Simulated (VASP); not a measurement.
# ZnSb: electronic free energy of the static lattice less the lowest against volume, fitted and tested on a withheld row

System: ZnSb, 8 Zn and 8 Sb in the cell, space group Pbca. From the study “ZnSb with r2SCAN: from relaxation to properties”.

Method: r2SCAN; plane waves and PAW (Zn, Sb) (VASP 6.6.1). Settings shared by all rows: PAW datasets (Zn, Sb), PAW release PBE 64, 4×3×3 k-mesh, ENCUT 400 eV, ISMEAR 0, SIGMA 0.05 eV. Experiment finds a gap of 0.53 eV (arxiv:1408.6044); the computed 0.34 eV is not graded against it, since it lacks spin-orbit coupling or the sample's magnetic order. Spin-orbit coupling is left out, and with elements this heavy it would split and shift bands near the edges, and it can change the kind of a small gap. No search among competing phases was made, and a listed structure need not be the one stable at ambient conditions. All values are for a static lattice at zero temperature.

Each row is one run; the cell is scaled evenly and the fractional positions agree within 0.0002.

The table, with one value held back:

| volume (Å³/atom) | electronic free energy of the static lattice less the lowest (meV/atom) |
| --- | --- |
| 22.938 | 20.54 |
| 23.426 | 9.33 |
| 23.914 | 2.79 |
| 24.402 | 0.00 |
| 24.89 | ? |
| 25.378 | 5.92 |
| 25.867 | 13.39 |

**Question.** Fit the rows given and predict the electronic free energy of the static lattice less the lowest at volume = 24.89 Å³/atom.

**Law.** Energy against volume follows the Birch–Murnaghan form, which is a polynomial in the Eulerian strain: third order, a cubic in t = (V/24.402)^(−2/3) − 1. In symbols, E = c0 + c1 t + c2 t² + c3 t³, with electronic free energy of the static lattice less the lowest in meV/atom.

**Fit.** Least squares on 6 rows gives c0 = 0.13553, c1 = 47.0522, c2 = 10386.5 and c3 = 186.954.

| volume (Å³/atom) | t | computed | fit | computed − fit |
| --- | --- | --- | --- | --- |
| 22.938 | 0.042109 | 20.54 | 20.548 | -0.008 |
| 23.426 | 0.027586 | 9.33 | 9.341 | -0.011 |
| 23.914 | 0.013558 | 2.79 | 2.683 | 0.107 |
| 24.402 | 0 | 0.00 | 0.136 | -0.136 |
| 25.378 | -0.025806 | 5.92 | 5.835 | 0.085 |
| 25.867 | -0.038123 | 13.39 | 13.427 | -0.037 |

The slope vanishes at t = -0.002265, so the minimum lies at V = 24.402 × (1 + t)^(−3/2) = 24.49 Å³/atom. There B = V d²E/dV² = (4/9)(1 + t)² (d²E/dt²) / V = 60.1 GPa.

Shape and fractional positions are held, so this modulus can lie above that of a cell free to relax.

**Prediction.** At volume = 24.89 Å³/atom, t = -0.013114, so the law predicts 1.304 meV/atom. The computed value is 1.41 meV/atom, 0.106 above the prediction. The row lies between fitted rows, so this is an interpolation. The miss is 1.3 times the rms residual of the fit, 0.080.

Wall times in the study that this comes from, which may hold more runs than are used here (VASP, SCF, r2SCAN, ZnSb, 16 atoms, k-mesh 4×3×3, cutoff 400 eV): 7 runs, 2.8 to 4.5 min each, on 8 MPI ranks of Intel Xeon Platinum 8375C at 2.90GHz (Ice Lake), shared host.

[Hosts, paths, dates, database ids (printed as entryN), source tags and the programs' standing remarks are cut or masked in the printed files.]

[A measured line is paired with the nearest computed mode of its activity, which favours agreement.]

[In band tables of VASP the shares of atoms and orbitals are scaled to a sum of 1 inside the atoms' spheres.]
